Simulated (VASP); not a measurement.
# Mg16O15 (a cell with a defect) in VASP: single point with PBE

Aim: the single point of Mg16O15 (a cell with a defect) with PBE.

Everything below comes from runs of VASP 6.6.1. Logs are shortened: lines on timing, memory, paths and dates and some standing lists are left out, and cuts for length are marked.

### Step 1. The crystal as given

The cell holds a defect, 31 atoms: a = 7.304 Å, b = 7.304 Å, c = 7.304 Å, α = 109.47°, β = 109.47°, γ = 109.47°.

### Step 2. Single point, PBE, collinear spin, typed start

Contents of INCAR:

```
SYSTEM = Mg16O15
ALGO = Normal
EDIFF = 1E-7
ENCUT = 520
GGA = PE
ISIF = 2
ISMEAR = -1
ISPIN = 2
LASPH = .TRUE.
LCHARG = .FALSE.
LORBIT = 11
LREAL = Auto
LWAVE = .FALSE.
MAGMOM = 0 0 0 0.166667 0 0.166667 0 0 0 0.166667 0 0.166667 0.166667 0 0 0.166667 0 0 0 0 0 0 0 0 0 0 0 0 0 0 0
NBANDS = 86
NELECT = 121.0
NELM = 150
NUPDOWN = 1.0
PREC = Accurate
SIGMA = 0.01
```

Contents of KPOINTS:

```
k-points
0
G
  2 2 2
  0 0 0
```

Contents of POSCAR:

```
Mg16O15
1.0
   -4.2170000000      4.2170000000      4.2170000000
    4.2170000000     -4.2170000000      4.2170000000
    4.2170000000      4.2170000000     -4.2170000000
Mg O
16 15
Direct
    0.0000000000      0.2500000000      0.7500000000
    0.0000000000      0.5000000000      0.5000000000
    0.0000000000      0.7500000000      0.2500000000
    0.2401321162     -0.0098678838      0.7500000000
    0.0000000000      0.0000000000      0.0000000000
    0.2401321162      0.2500000000      0.4901321162
    0.2500000000      0.5000000000      0.2500000000
    0.5000000000      0.7500000000      0.7500000000
    0.2500000000      0.7500000000      0.0000000000
    0.5000000000     -0.0098678838      0.4901321162
    0.5000000000      0.2500000000      0.2500000000
    0.7598678838      0.5098678838      0.7500000000
    0.5000000000      0.5098678838      0.0098678838
    0.7500000000      0.7500000000      0.5000000000
    0.7500000000      0.0000000000      0.2500000000
    0.7598678838      0.2500000000      0.0098678838
    0.5000000000      0.7500000000      0.2500000000
    0.5000000000      0.0017889276     -0.0017889276
    0.7482110724      0.4982110724      0.2464221448
    0.5000000000      0.4982110724      0.5017889276
    0.7482110724      0.7464221448     -0.0017889276
    0.7482110724      0.0017889276      0.7500000000
    0.0000000000      0.2500000000      0.2500000000
    0.7482110724      0.2500000000      0.5017889276
   -0.0035778552      0.4982110724     -0.0017889276
    0.0000000000      0.7500000000      0.7500000000
    0.2517889276      0.0017889276      0.2535778552
    0.0035778552      0.0017889276      0.5017889276
    0.2517889276      0.2500000000     -0.0017889276
    0.2517889276      0.4982110724      0.7500000000
    0.2517889276      0.7535778552      0.5017889276
```

Potentials or basis: VASP PAW PBE potentials, release 64 (Mg, O).

Launch:

```console
cat potpaw_PBE.64/Mg/POTCAR potpaw_PBE.64/O/POTCAR > POTCAR
mpirun -np 1 vasp_std > vasp.out
```

OUTCAR:

```text
SYSTEM = Mg16O15
   EDIFF = 1E-7
   ENCUT = 520
   GGA = PE
   ISIF = 2
   ISMEAR = -1
   ISPIN = 2
   LASPH = .TRUE.
   LORBIT = 11
   LREAL = Auto
   NELECT = 121.0
   NELM = 150
   NUPDOWN = 1.0
   PREC = Accurate

 ion  position               nearest neighbor table
   1  0.000  0.250  0.750-  25 2.11  28 2.11  22 2.11  24 2.11  29 2.11  30 2.11   2 2.98   5 2.98
                             7 2.98  15 2.98   9 2.98  14 2.98  13 2.98  16 2.98   4 2.98   6 2.98
   2  0.000  0.500  0.500-  23 2.11  26 2.11  19 2.12  31 2.12  24 2.12  30 2.12   6 2.92  12 2.92
                            16 2.92   4 2.92   9 2.98   1 2.98  14 2.98   3 2.98   7 2.98   8 2.98
   3  0.000  0.750  0.250-  19 2.11  21 2.11  25 2.11  27 2.11  28 2.11  31 2.11   2 2.98   5 2.98
                             7 2.98   9 2.98  14 2.98  15 2.98  10 2.98   4 2.98   6 2.98  12 2.98
   4  0.240  0.990  0.750-  26 2.03  18 2.10  29 2.10  28 2.10  31 2.10   9 2.92   5 2.92  14 2.92
                             2 2.92   8 2.98   1 2.98  11 2.98   3 2.98   6 3.10  13 3.10  16 3.10
   5  0.000  0.000  0.000-  23 2.11  26 2.11  27 2.12  21 2.12  29 2.12  22 2.12   4 2.92   6 2.92
                            16 2.92  12 2.92  15 2.98   3 2.98   9 2.98   1 2.98  14 2.98   7 2.98
   6  0.240  0.250  0.490-  23 2.03  30 2.10  20 2.10  28 2.10  27 2.10   7 2.92   2 2.92   5 2.92
                            15 2.92   1 2.98   8 2.98  11 2.98   3 2.98  12 3.10  13 3.10   4 3.10
   7  0.250  0.500  0.250-  17 2.11  23 2.11  25 2.12  31 2.12  29 2.12  20 2.12   6 2.92  13 2.92
                            10 2.92  16 2.92   3 2.98  11 2.98   2 2.98   8 2.98   9 2.98   1 2.98
   8  0.500  0.750  0.750-  21 2.11  31 2.11  18 2.11  22 2.11  30 2.11  20 2.11   9 2.98  14 2.98
                            15 2.98   7 2.98   5 2.98   2 2.98  10 2.98  16 2.98  12 2.98  13 2.98
   9  0.250  0.750  0.000-  17 2.11  26 2.11  27 2.12  25 2.12  18 2.12  30 2.12   4 2.92  10 2.92
[... 16 lines left out ...]
  18  0.500  0.002  0.998-   4 2.10  16 2.10  11 2.11   8 2.11   9 2.12  15 2.12
  19  0.748  0.498  0.246-  13 2.10  16 2.10  11 2.11   3 2.11  14 2.12   2 2.12
  20  0.500  0.498  0.502-  12 2.10   6 2.10  11 2.11   8 2.11  14 2.12   7 2.12
  21  0.748  0.746  0.998-  13 2.10  12 2.10   8 2.11   3 2.11  15 2.12   5 2.12
  22  0.748  0.002  0.750-  10 2.10  16 2.10   1 2.11   8 2.11  14 2.12   5 2.12
  23  0.000  0.250  0.250-   6 2.03  16 2.03   2 2.11   7 2.11  15 2.11   5 2.11
  24  0.748  0.250  0.502-  12 2.10  10 2.10  11 2.11   1 2.11   2 2.12  15 2.12
  25  0.996  0.498  0.998-  16 2.10  12 2.10   1 2.11   3 2.11   7 2.12   9 2.12
  26  0.000  0.750  0.750-   4 2.03  12 2.03   5 2.11   9 2.11   2 2.11  14 2.11
  27  0.252  0.002  0.254-   6 2.10  10 2.10  11 2.11   3 2.11   5 2.12   9 2.12
  28  0.004  0.002  0.502-   6 2.10   4 2.10   1 2.11   3 2.11  15 2.12  14 2.12
  29  0.252  0.250  0.998-   4 2.10  13 2.10  11 2.11   1 2.11   5 2.12   7 2.12
  30  0.252  0.498  0.750-   6 2.10  13 2.10   8 2.11   1 2.11   9 2.12   2 2.12
  31  0.252  0.754  0.502-  10 2.10   4 2.10   8 2.11   3 2.11   7 2.12   2 2.12

  LATTYP: Found a body centered cubic cell.
 ALAT       =     8.4340000000

  Lattice vectors:

 A1 = (  -4.2170000000,   4.2170000000,   4.2170000000)
 A2 = (   4.2170000000,  -4.2170000000,   4.2170000000)
 A3 = (   4.2170000000,   4.2170000000,  -4.2170000000)

Analysis of symmetry for initial positions (statically):
=====================================================================
 Subroutine PRICEL returns:
 Original cell was already a primitive cell.

 Routine SETGRP: Setting up the symmetry group for a
 body centered cubic supercell.

 Subroutine GETGRP returns: Found 48 space group operations
 (whereof  8 operations were pure point group operations)
 out of a pool of 48 trial point group operations.

The static configuration has the point symmetry D_2d.
 The point group associated with its full space group is O_h .

Analysis of symmetry for dynamics (positions and initial velocities):
=====================================================================
 Subroutine PRICEL returns:
 Original cell was already a primitive cell.

 Routine SETGRP: Setting up the symmetry group for a
 body centered cubic supercell.

 Subroutine GETGRP returns: Found 48 space group operations
 (whereof  8 operations were pure point group operations)
 out of a pool of 48 trial point group operations.

The dynamic configuration has the point symmetry D_2d.
 The point group associated with its full space group is O_h .

Analysis of structural, dynamic, and magnetic symmetry:
=====================================================================
 Subroutine PRICEL returns:
 Original cell was already a primitive cell.

 Routine SETGRP: Setting up the symmetry group for a
 body centered cubic supercell.

[... 137 lines left out ...]
   LSORBIT =      F    spin-orbit coupling
   LASPH  =      T    aspherical Exc in radial PAW
   ENCUT  =  520.0 eV  38.22 Ry    6.18 a.u.  13.58 13.58 13.58*2*pi/ulx,y,z
   NELM   =    150;   NELMIN=  2; NELMDL= -5     # of ELM steps
   EDIFF  = 0.1E-06   stopping-criterion for ELM
   LREAL  =      T    real-space projection
   EDIFFG = 0.1E-05   stopping-criterion for IOM
   NSW    =      0    number of steps for IOM
   IBRION =     -1    ionic relax: 0-MD 1-quasi-New 2-CG
   NFREE  =      0    steps in history (QN), initial steepest desc. (CG)
   ISIF   =      2    stress and relaxation
   ISYM   =      2    0-nonsym 1-usesym 2-fastsym
   POTIM  = 0.5000    time-step for ionic-motion
   TEBEG  =    0.0;   TEEND  =   0.0 temperature during run
   PSTRESS=    0.0 pullay stress
   NELECT =     121.0000    total number of electrons
   NUPDOWN=       1.0000    fix difference up-down
   EMIN   =  10.00;   EMAX   =-10.00  energy-range for DOS
   EFERMI =   0.00;   METHOD = LEGACY
   ISMEAR =    -1;   SIGMA  =   0.01  broadening in eV -4-tet -1-fermi 0-gaus
   EFERMI_NEDOS =   21; number of points for ismear=-14 and -15
   IALGO  =     38    algorithm
   IMIX   =      4    mixing-type and parameters
     AMIX     =   0.40;   BMIX     =  1.00
     AMIX_MAG =   1.60;   BMIX_MAG =  1.00
  volume/ion in A,a.u.               =       9.68        65.30
  Fermi-wavevector in a.u.,A,eV,Ry     =   1.209613  2.285837 19.907541  1.463163
  Thomas-Fermi vector in A             =   2.345185
   LORBIT       =     11    0 simple, 1 ext, 2 COOP (PROOUT), +10 PAW based schemes
   GGA     = PE    functional components
   LHFCALC =     F    Hartree Fock is set to
   AEXX    =    0.0000 exact exchange contribution
   IVDW    =     0    specifies the selected vdW correction
   LEPSILON=     F    determine dielectric tensor
   LRPA    =     F    only Hartree local field effects (RPA)
 spin polarized calculation
  energy-cutoff  :      520.00
  volume of cell :      299.97
 maximum number of plane-waves:      8128
   NGX = 27   NGY = 27   NGZ = 27

 number of electron     121.0000021 magnetization       1.0000000

 Free energy of the ion-electron system (eV)
  ---------------------------------------------------
  ext. energy  EPLUGINS =         0.00000000
  ---------------------------------------------------
  free energy    TOTEN  =      -184.62434408 eV

  energy without entropy =     -184.62434408  energy(sigma->0) =     -184.62434408

 E-fermi :   3.1901     XC(G=0): -10.8630

 val. band max:        4.9501782029   @ k =   0.5000   0.5000   0.5000
 cond. band min:       5.8106510478   @ k =   0.0000   0.0000   0.0000
 fundamental gap:      0.8604728448
 Fermi energy:         5.2219823283

 spin component 1

 k-point     1 :       0.0000    0.0000    0.0000
  band No.  band energies     occupation
      1     -14.1803      1.00000
      2     -13.2180      1.00000
      3     -13.2180      1.00000
      4     -13.0219      1.00000
      5     -13.0219      1.00000
      6     -13.0219      1.00000
[... 214 lines left out ...]
     71      12.1502      0.00000
     72      12.1502      0.00000
 Fermi energy:         3.1900573309

 spin component 2

 k-point     1 :       0.0000    0.0000    0.0000
  band No.  band energies     occupation
      1     -14.1603      1.00000
      2     -13.2135      1.00000
      3     -13.2135      1.00000
      4     -12.9943      1.00000
      5     -12.9943      1.00000
      6     -12.9943      1.00000
[... 214 lines left out ...]
     71      12.4686      0.00000
     72      12.4686      0.00000
 [bands above 72 left out]

------------------------ aborting loop because EDIFF is reached ----------------------------------------

  FORCE on cell =-STRESS in cart. coord.  units (eV):
  Direction    XX          YY          ZZ          XY          YZ          ZX
  --------------------------------------------------------------------------------------
  -------------------------------------------------------------------------------------
  Total        0.3542998      0.3542998      0.3542998     -0.0000000      0.0000000      0.0000000
  in kB        1.8923903      1.8923903      1.8923903     -0.0000000      0.0000000      0.0000000
  external PRESSURE =       1.8923903 kB  Pullay stress =       0.0000000 kB

 VOLUME and BASIS-vectors are now :
 -----------------------------------------------------------------------------
  energy-cutoff  :      520.00
  volume of cell :      299.97
      direct lattice vectors                 reciprocal lattice vectors
    -4.217000000  4.217000000  4.217000000     0.000000000  0.118567702  0.118567702
     4.217000000 -4.217000000  4.217000000     0.118567702  0.000000000  0.118567702
     4.217000000  4.217000000 -4.217000000     0.118567702  0.118567702  0.000000000

 POSITION                                       TOTAL-FORCE (eV/Angst)
 -----------------------------------------------------------------------------------
      4.21700      2.10850     -2.10850        -0.000000      0.000000      0.000000
      4.21700      0.00000      0.00000        -0.000000      0.000000      0.000000
      4.21700     -2.10850      2.10850        -0.000000      0.000000      0.000000
      6.32550      0.00000      2.02527        -0.000000      0.000000     -0.026580
      0.00000      0.00000      0.00000        -0.000000      0.000000      0.000000
      2.10850      2.02527      0.00000        -0.000000     -0.026580      0.000000
[... 23 lines left out ...]
      4.20191      2.12359      0.00000        -0.011325      0.011325      0.000000
      4.23209      0.00000      2.12359         0.011325      0.000000      0.011325
 -----------------------------------------------------------------------------------
    total drift:                                0.000000      0.000000     -0.000000

  FREE ENERGIE OF THE ION-ELECTRON SYSTEM (eV)
  ---------------------------------------------------
  free  energy   TOTEN  =      -184.6243440765 eV

  energy  without entropy=     -184.6243440765  energy(sigma->0) =     -184.62434408

 total charge

# of ion       s       p       d       tot
------------------------------------------
    1        0.145   0.175   0.077   0.398
    2        0.145   0.172   0.075   0.392
    3        0.145   0.175   0.077   0.398
    4        0.153   0.176   0.074   0.403
    5        0.145   0.172   0.075   0.392
    6        0.153   0.176   0.074   0.403
[... 23 lines left out ...]
   30        1.543   3.543   0.000   5.086
   31        1.543   3.543   0.000   5.086
--------------------------------------------------
tot         25.511  56.011   1.205  82.727

 magnetization (x)

# of ion       s       p       d       tot
------------------------------------------
    1       -0.000  -0.000  -0.000  -0.000
    2        0.001   0.001   0.000   0.002
    3       -0.000  -0.000  -0.000  -0.000
    4        0.005   0.008   0.003   0.016
    5        0.001   0.001   0.000   0.002
    6        0.005   0.008   0.003   0.016
[... 23 lines left out ...]
   30        0.002   0.015   0.000   0.016
   31        0.002   0.015   0.000   0.016
--------------------------------------------------
tot          0.052   0.230   0.021   0.302
```

Run time: 5 min. Hardware: 1 thread of AMD EPYC 9R45 (Zen 5), shared host; peak memory 0.51 GiB.

What came out:

- Free energy: -184.6243 eV
- Largest force: 0.027 eV/Å
- Net moment: 1.00 μB per cell
- Valence electrons inside the program's atomic spheres: Mg 0.40, 0.39; O 5.11, 5.09

Forces in eV/Å, atoms in the order of the input:
```
Mg   0.000  0.000  0.000
Mg   0.000  0.000  0.000
Mg   0.000  0.000  0.000
Mg   0.000  0.000 -0.027
Mg   0.000  0.000  0.000
Mg   0.000 -0.027  0.000
Mg   0.000  0.000  0.000
Mg   0.000  0.000  0.000
Mg   0.000  0.000  0.000
Mg  -0.027  0.000  0.000
Mg   0.000  0.000  0.000
Mg   0.000  0.000  0.027
Mg   0.027  0.000  0.000
Mg   0.000  0.000  0.000
Mg   0.000  0.000  0.000
Mg   0.000  0.027  0.000
O    0.000  0.000  0.000
O    0.000 -0.011  0.011
O   -0.011 -0.011  0.000
O    0.000  0.011 -0.011
O   -0.011  0.000 -0.011
O    0.011 -0.011  0.000
O    0.000  0.000  0.000
O    0.011  0.000 -0.011
O    0.000 -0.011 -0.011
O    0.000  0.000  0.000
O    0.011  0.011  0.000
O    0.000  0.011  0.011
O   -0.011  0.000  0.011
O   -0.011  0.011  0.000
O    0.011  0.000  0.011
```

Caveat: the k mesh is coarse (spacing up to 0.53 Å⁻¹), so the values aren't converged; the cell carries a net charge on a neutralising background, which shifts energy and pressure; the cell is charged against a uniform background, so pressure and absolute levels hang on convention; the total moment is fixed, so each spin has its own Fermi level.
